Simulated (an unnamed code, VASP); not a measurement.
**TeF6 (Pnma): VASP beside the unnamed code**

Aim: how closely do two programs agree when they are given the same cell, functional and k mesh? Of the first pair: The structure shown is the start of the unnamed-code relaxation below; VASP solves that cell, so the two are compared at the walk's first step.

Program: the unnamed code. Level of theory: plane waves, with VASP 6.6.1 beside it; r2SCAN. Results are calculated unless marked as measured.

## 1. Starting point

Symmetry: Pnma, No. 62, orthorhombic system. Conventional cell: a = 9.467 Å, b = 8.576 Å, c = 4.978 Å, α = 90.00°, β = 90.00°, γ = 90.00°. Nearest to Te lie 6 F at 1.83 to 1.84 Å. F has 1 Te at 1.83 Å nearest. F has 1 Te at 1.84 Å nearest. F has 1 Te at 1.84 Å nearest. Farther neighbours and most contacts between anions are not listed.

## 2. The unnamed code: relaxation, r2SCAN

The unnamed code runs on its PAW soft_1 files.

The two programs are compared at the cell with which this relaxation starts, whose forces are those of its first step.

File input.yaml:

```yaml
crystal:
  lattice:
    - [9.4666278, 0.0, 0.0]
    - [0.0, 8.5763373, 0.0]
    - [0.0, 0.0, 4.9782126]
  atoms:
    - { symbol: Te, position: [0.62739936, 0.75, 0.59299427] }
    - { symbol: Te, position: [0.87260064, 0.25, 0.09299427] }
    - { symbol: Te, position: [0.37260064, 0.25, 0.40700573] }
    - { symbol: Te, position: [0.12739936, 0.75, 0.90700573] }
    - { symbol: F, position: [0.26262399, 0.40103475, 0.56322708] }
    - { symbol: F, position: [0.23737601, 0.59896525, 0.06322708] }
    - { symbol: F, position: [0.73737601, 0.90103475, 0.43677292] }
    - { symbol: F, position: [0.76262399, 0.09896525, 0.93677292] }
    - { symbol: F, position: [0.010644, 0.75, 0.20150572] }
    - { symbol: F, position: [0.489356, 0.25, 0.70150572] }
    - { symbol: F, position: [0.989356, 0.25, 0.79849428] }
    - { symbol: F, position: [0.510644, 0.75, 0.29849428] }
    - { symbol: F, position: [0.24336942, 0.75, 0.61094083] }
    - { symbol: F, position: [0.25663058, 0.25, 0.11094083] }
    - { symbol: F, position: [0.75663058, 0.25, 0.38905917] }
    - { symbol: F, position: [0.74336942, 0.75, 0.88905917] }
    - { symbol: F, position: [0.01809136, 0.90152247, 0.74991655] }
    - { symbol: F, position: [0.48190864, 0.09847753, 0.24991655] }
    - { symbol: F, position: [0.98190864, 0.40152247, 0.25008345] }
    - { symbol: F, position: [0.51809136, 0.59847753, 0.75008345] }
    - { symbol: F, position: [0.98190864, 0.09847753, 0.25008345] }
    - { symbol: F, position: [0.51809136, 0.90152247, 0.75008345] }
    - { symbol: F, position: [0.01809136, 0.59847753, 0.74991655] }
    - { symbol: F, position: [0.48190864, 0.40152247, 0.24991655] }
    - { symbol: F, position: [0.23737601, 0.90103475, 0.06322708] }
    - { symbol: F, position: [0.26262399, 0.09896525, 0.56322708] }
    - { symbol: F, position: [0.76262399, 0.40103475, 0.93677292] }
    - { symbol: F, position: [0.73737601, 0.59896525, 0.43677292] }
basis:
  ecutwfc: 500
  xc_grid: 2
hamiltonian:
  xc: r2scan
  pseudopotentials: { kind: paw, paw: { folder: soft_1 } }
kpoints:
  mp_grid: { grid: [3, 3, 6] }
scf:
  occupations: { method: fermi_dirac, width: 0.01 }
  max_iter: 150
output:
  forces: true
  stress: true
relax:
  f_tol: 0.01
  max_steps: 60
  cell: {}
checkpoint:
  write: "../r2scan.run"
  compress: false
  write_wavefunctions: false
  write_every: 100000
```

Run with:

```sh
$ dft run input.yaml --threads 4 --pin off --max-ram 6594MiB --backend cpu --events-out ev --progress --plain --runs-dir out
```

Numbers of over 12 decimals in the logs are rounded to 6 here.

The program printed:

```text
Engine: dft, x86_64-unknown-linux-gnu
Pseudopotentials: kind: paw
Pseudopotential: Te, paw, valence charge 16, recommended cutoff 500 eV (meta_gga), soft_1/Te.paw
Pseudopotential: F, paw, valence charge 7, recommended cutoff 500 eV (meta_gga), soft_1/F.paw
Functional definition: r2SCAN
  parameter k0 = 0.174
  parameter k1 = 0.065
  parameter a1 = 4.9479
  exchange = r2scan_x(k0 = k0, k1 = k1, a1 = a1)
  correlation = r2scan_c
Crystal: 28 atoms, lattice volume = 404.176 Å³
Basis set: ecut = 500 eV, 10219 PW (Γ), exchange–correlation on 144×128×80 points (8 copies of the dense FFT grid, shifted against one another)
Bands: 144, of which v1, the nominal top of the filled ones, is band 116 counted from 1 (115 counted from 0)
Symmetry: 8 space group operations
Space group: Pnma (ITA 62), of the structure as read, at distance tolerance 7.4e-5 Å
k-points: 16 of 54
Non-local potential: Te, projectors of the file, l = 0: 2, l = 1: 2, l = 2: 2, l = 3: 1
Non-local potential: F, projectors of the file, l = 0: 2, l = 1: 2, l = 2: 1
PAW form: soft (Blöchl's): semilocal exchange-correlation on the pseudo side does not see the compensation charge
PAW frozen core: Te, regenerated for the run's functional (the file was generated under x = pbe(κ = 0.804, μ = 0.219515), c = pbe(β = 0.066725))
PAW frozen core: F, regenerated for the run's functional (the file was generated under x = pbe(κ = 0.804, μ = 0.219515), c = pbe(β = 0.066725))
PAW one-centre angular grid: Te, 590 points (default); XC on 160 Gauss nodes
PAW one-centre angular grid: F, 302 points (default); XC on 160 Gauss nodes
Initial density: superposition of atomic densities (chi_scale 0.1, normalization cell, long waves kept (reshape's long-wave potential 0.12 eV rms))
Initial wavefunctions: pseudopotential atomic-orbital guess
Functional: x = r2scan, c = r2scan; τ floored in thin density (d = 2e-4 eV/Å³)
SCF iter   1: F=—  HF=-47407.009738 eV  |F-HF|=—  |Δ(HF+E_count)|=         —  Δρ=7.52e-2  dr2=9.75e0  dr2_τ=1.24e0  ethr=3.10e-3  ⟨swp⟩=7.0  Hψ=11297  notcnv=0  defer=140
preconditioner: auto → Resta (q_TF=auto, 2.487 Å⁻¹)  ε∞=2.8  [insulator: Δε(μ)=5.434 eV  Ē_g=19.279 eV  σ=0.010 eV  W_gap=1.00  n_scr=102 (ndim 8)  ℏωp=25.6 eV  f_vac=0.194  D(μ)=0.00/eV (n_scr^D=0)  ε∞_Penn≈2.8]
SCF iter   2: F=—  HF=-47405.779743 eV  |F-HF|=—  |Δ(HF+E_count)|=    1.23e0  Δρ=3.74e-2  dr2=2.42e0  dr2_τ=2.05e-1  ethr=3.10e-3  ⟨swp⟩=2.0  Hψ=4576  notcnv=0  defer=384
SCF iter   3: F=—  HF=-47405.581281 eV  |F-HF|=—  |Δ(HF+E_count)|=   1.98e-1  Δρ=8.40e-3  dr2=1.17e-1  dr2_τ=1.60e-2  ethr=1.04e-3  ⟨swp⟩=3.0  Hψ=3840  notcnv=0  defer=224
automatic band count: iteration 3 solves 134 bands in place of 144: the levels show a gap, and the empty bands left out lie too high to hold charge; the band table lists the bands solved (type scf.n_extra_bands for more)
SCF iter   4: F=—  HF=-47405.595207 eV  |F-HF|=—  |Δ(HF+E_count)|=   1.39e-2  Δρ=1.94e-3  dr2=1.28e-2  dr2_τ=1.02e-3  ethr=5.03e-5  ⟨swp⟩=2.0  Hψ=3456  notcnv=0  defer=224
SCF iter   5: F=—  HF=-47405.600299 eV  |F-HF|=—  |Δ(HF+E_count)|=   5.09e-3  Δρ=6.03e-4  dr2=6.57e-4  dr2_τ=8.38e-5  ethr=5.53e-6  ⟨swp⟩=2.3  Hψ=3467  notcnv=0  defer=224
SCF iter   6: F=—  HF=-47405.601084 eV  |F-HF|=—  |Δ(HF+E_count)|=   7.85e-4  Δρ=2.01e-4  dr2=9.09e-5  dr2_τ=8.48e-6  ethr=2.83e-7  ⟨swp⟩=2.0  Hψ=3520  notcnv=0  defer=224
SCF iter   7: F=—  HF=-47405.601338 eV  |F-HF|=—  |Δ(HF+E_count)|=   2.54e-4  Δρ=3.79e-5  dr2=3.00e-6  dr2_τ=5.63e-7  ethr=3.92e-8  ⟨swp⟩=2.0  Hψ=3402  notcnv=0  defer=224
SCF iter   8: F=—  HF=-47405.601346 eV  |F-HF|=—  |Δ(HF+E_count)|=   7.94e-6  Δρ=8.62e-6  dr2=2.43e-7  dr2_τ=3.42e-8  ethr=1.29e-9  ⟨swp⟩=2.0  Hψ=3470  notcnv=0  defer=224
SCF iter   9: F=-47405.601347 eV  HF=-47405.601347 eV  |F-HF|=9.20e-9  |Δ(HF+E_count)|=   3.53e-7  Δρ=4.20e-6  dr2=4.66e-8  dr2_τ=3.34e-9  ethr=4.31e-11  ⟨swp⟩=5.0  Hψ=7845  notcnv=0
SCF 1 converged in 9 iterations: F = -47405.601347 eV  dr2 = 4.66e-8
  greatest PAW one-centre occupation: 0.999 electrons in one spin orbital (limit 2), on the Te atom at site 3 (counted from 0), in its partial waves of l = 2
relax step   1: F+E_penalty+E_count = -47405.60134672 eV  Δ(F+E_penalty+E_count) = +0.000e0 eV  max|allowed force component| = 5.825e-2 eV/Å  Δτ_max = 0.0000 Å  P = +0.054 GPa  Ω = 404.176 Å³  (9 SCF iters, dr2 threshold 1.00e-7 eV, accepted)
[...]
relax step   4: F+E_penalty+E_count = -47405.60304501 eV  Δ(F+E_penalty+E_count) = +1.181e-3 eV  max|allowed force component| = 1.334e-3 eV/Å  Δτ_max = 0.0032 Å  P = +0.002 GPa  Ω = 424.232 Å³  energy of the carried Pulay correction = -2.187e-2 eV  (7 SCF iters, dr2 threshold 7.17e-9 eV, accepted)
[...]
relax step   5: F+E_penalty+E_count = -47405.62317217 eV  Δ(F+E_penalty+E_count) = -2.013e-2 eV  max|allowed force component| = 1.170e-3 eV/Å  Δτ_max = 0.0000 Å  P = -0.030 GPa  Ω = 424.232 Å³  stress off target by 3.45e-2 GPa  SCF on the basis re-selected at this cell (its energy is not comparable with the rows above)  (6 SCF iters)
basis re-selected at this cell: Δ(F+E_penalty+E_count) = -2.013e-2 eV, ΔP = -0.033 GPa vs the last step (what re-selecting the basis moved, of the pressure what is left beyond the Pulay correction that the steps carried, after the strain that the cell walked since its last selection, with what the two solves' SCF thresholds leave and, on support functions, any second-order correction that the steps lacked; it is no m [...]
SCF converged after 6 iterations
Free energy (F): -47405.623172 eV
Harris-Foulkes:  -47405.623172 eV  (|F-HF|=5.09e-11)
Internal energy: -47405.623172 eV  (E = F + TS)
E sigma→0 (E₀):  -47405.623172 eV
Fermi energy:    1.375512 eV
--- Per-component energies (eV) ---
  E_band       = -3150.035287
  E_kinetic    = 5467.802977
  E_local      = -26402.885296  (includes V_loc(G=0)·N_el)
  E_nonlocal   = 2337.250750
  E_hartree    = 10910.044524
  E_xc         = -2269.088248
  E_vxc        = -3109.753558  (∫ρ·V_xc dr)
  E_paw        = -23782.065446  (= ΣΔE_a)
  E_vpaw       = -3491.358075  (= ΣTr[D̂ρ^β])
  E_aug_tail   = 0.006703  (compensation charges beyond the density's cutoff)
  E_vtau       = 228.812524  (kinetic-family band-sum trace: ∫τ·v_τ [+ j·A + Jᵃ·Aᵃ] dr)
  E_ewald      = -13667.075232
  E_core_change = 0.386094  (= ΣΔE_core)
  E_smearing   = -0.000000  (= −TS)
  E_closure    = 0.000000  (closes the sum)
  Σ components = -47405.623172   (vs F -47405.623172, Δ=0.00e0)
--- Forces (eV/Å), atoms counted from 1 ---
  atom   1  Te    -0.00001283    -0.00000000     0.00116966
  atom   2  Te     0.00001283    -0.00000000     0.00116966
  atom   3  Te     0.00001283     0.00000000    -0.00116966
  atom   4  Te    -0.00001283     0.00000000    -0.00116966
  atom   5  F      0.00067044     0.00006650    -0.00002480
  atom   6  F     -0.00067044    -0.00006650    -0.00002480
  atom   7  F     -0.00067044     0.00006650     0.00002480
  atom   8  F      0.00067044    -0.00006650     0.00002480
  atom   9  F      0.00100273    -0.00000000     0.00072818
  atom  10  F     -0.00100273     0.00000000     0.00072818
  atom  11  F     -0.00100273     0.00000000    -0.00072818
  atom  12  F      0.00100273    -0.00000000    -0.00072818
  atom  13  F     -0.00087476    -0.00000000     0.00031204
  atom  14  F      0.00087476    -0.00000000     0.00031204
  atom  15  F      0.00087476     0.00000000    -0.00031204
  atom  16  F     -0.00087476     0.00000000    -0.00031204
  atom  17  F      0.00068207    -0.00044382    -0.00001686
  atom  18  F     -0.00068207     0.00044382    -0.00001686
  atom  19  F     -0.00068207    -0.00044382     0.00001686
  atom  20  F      0.00068207     0.00044382     0.00001686
  atom  21  F     -0.00068207     0.00044382     0.00001686
  atom  22  F      0.00068207    -0.00044382     0.00001686
  atom  23  F      0.00068207     0.00044382    -0.00001686
  atom  24  F     -0.00068207    -0.00044382    -0.00001686
  atom  25  F     -0.00067044     0.00006650    -0.00002480
  atom  26  F      0.00067044    -0.00006650    -0.00002480
  atom  27  F      0.00067044     0.00006650     0.00002480
  atom  28  F     -0.00067044    -0.00006650     0.00002480
  max |Σ_I F_I| component: 2.85e-19 eV/Å
--- Stress (GPa, compression-positive) ---
       -0.034510       0.000000      -0.000000
        0.000000      -0.028447       0.000000
       -0.000000       0.000000      -0.027641
  P = ⅓ Tr σ = -0.0302 GPa (-0.302 kbar)
--- Relaxed structure (4 steps of the walk, 4 accepted, 1 SCFs on fresh bases) ---
  F+E_penalty+E_count = -47405.62317217 eV   max|allowed force component| = 1.170e-3 eV/Å   (the final SCF, on the basis selected at the relaxed cell)
  cell:  # Å, volume = 424.2318 Å³
    - [9.622804, 0, 0]
    - [0, 8.718180, 0]
    - [0, 0, 5.056800]
  atoms:
    - { symbol: Te, position: [0.627549, 0.750000, 0.589617] }
    - { symbol: Te, position: [0.872451, 0.25, 0.089617] }
    - { symbol: Te, position: [0.372451, 0.25, 0.410383] }
    - { symbol: Te, position: [0.127549, 0.750000, 0.910383] }
    - { symbol: F, position: [0.264300, 0.398659, 0.563576] }
    - { symbol: F, position: [0.235700, 0.601341, 0.063576] }
    - { symbol: F, position: [0.735700, 0.898659, 0.436424] }
    - { symbol: F, position: [0.764300, 0.101341, 0.936424] }
    - { symbol: F, position: [0.013091, 0.750000, 0.200533] }
    - { symbol: F, position: [0.486909, 0.25, 0.700533] }
    - { symbol: F, position: [0.986909, 0.25, 0.799467] }
    - { symbol: F, position: [0.513091, 0.750000, 0.299467] }
    - { symbol: F, position: [0.241647, 0.750000, 0.619288] }
    - { symbol: F, position: [0.258353, 0.25, 0.119288] }
    - { symbol: F, position: [0.758353, 0.25, 0.380712] }
    - { symbol: F, position: [0.741647, 0.750000, 0.880712] }
    - { symbol: F, position: [0.019755, 0.898753, 0.756019] }
    - { symbol: F, position: [0.480245, 0.101247, 0.256019] }
    - { symbol: F, position: [0.980245, 0.398753, 0.243981] }
    - { symbol: F, position: [0.519755, 0.601247, 0.743981] }
    - { symbol: F, position: [0.980245, 0.101247, 0.243981] }
    - { symbol: F, position: [0.519755, 0.898753, 0.743981] }
    - { symbol: F, position: [0.019755, 0.601247, 0.756019] }
    - { symbol: F, position: [0.480245, 0.398753, 0.256019] }
    - { symbol: F, position: [0.235700, 0.898659, 0.063576] }
    - { symbol: F, position: [0.264300, 0.101341, 0.563576] }
    - { symbol: F, position: [0.764300, 0.398659, 0.936424] }
    - { symbol: F, position: [0.735700, 0.601341, 0.436424] }
```

Wall time 1.9 min (4 threads of Intel Xeon Platinum 8375C at 2.90GHz (Ice Lake), shared host); peak memory 2.4 GiB.

[end of part 1 of 3]

[Lines on the potential files, build, host, timing and source positions are cut from VASP's logs without a mark.]

[Logs are printed without paths, hosts, clocks, repeated set-up lines and the standing remarks that a program may print on its own settings, such as how far it seeks lower states.]

[Hosts, paths, dates, database ids (printed as entryN), source tags and the programs' standing remarks are cut or masked in the printed files.]

[VASP runs that did not converge can be left out without a line of their own.]
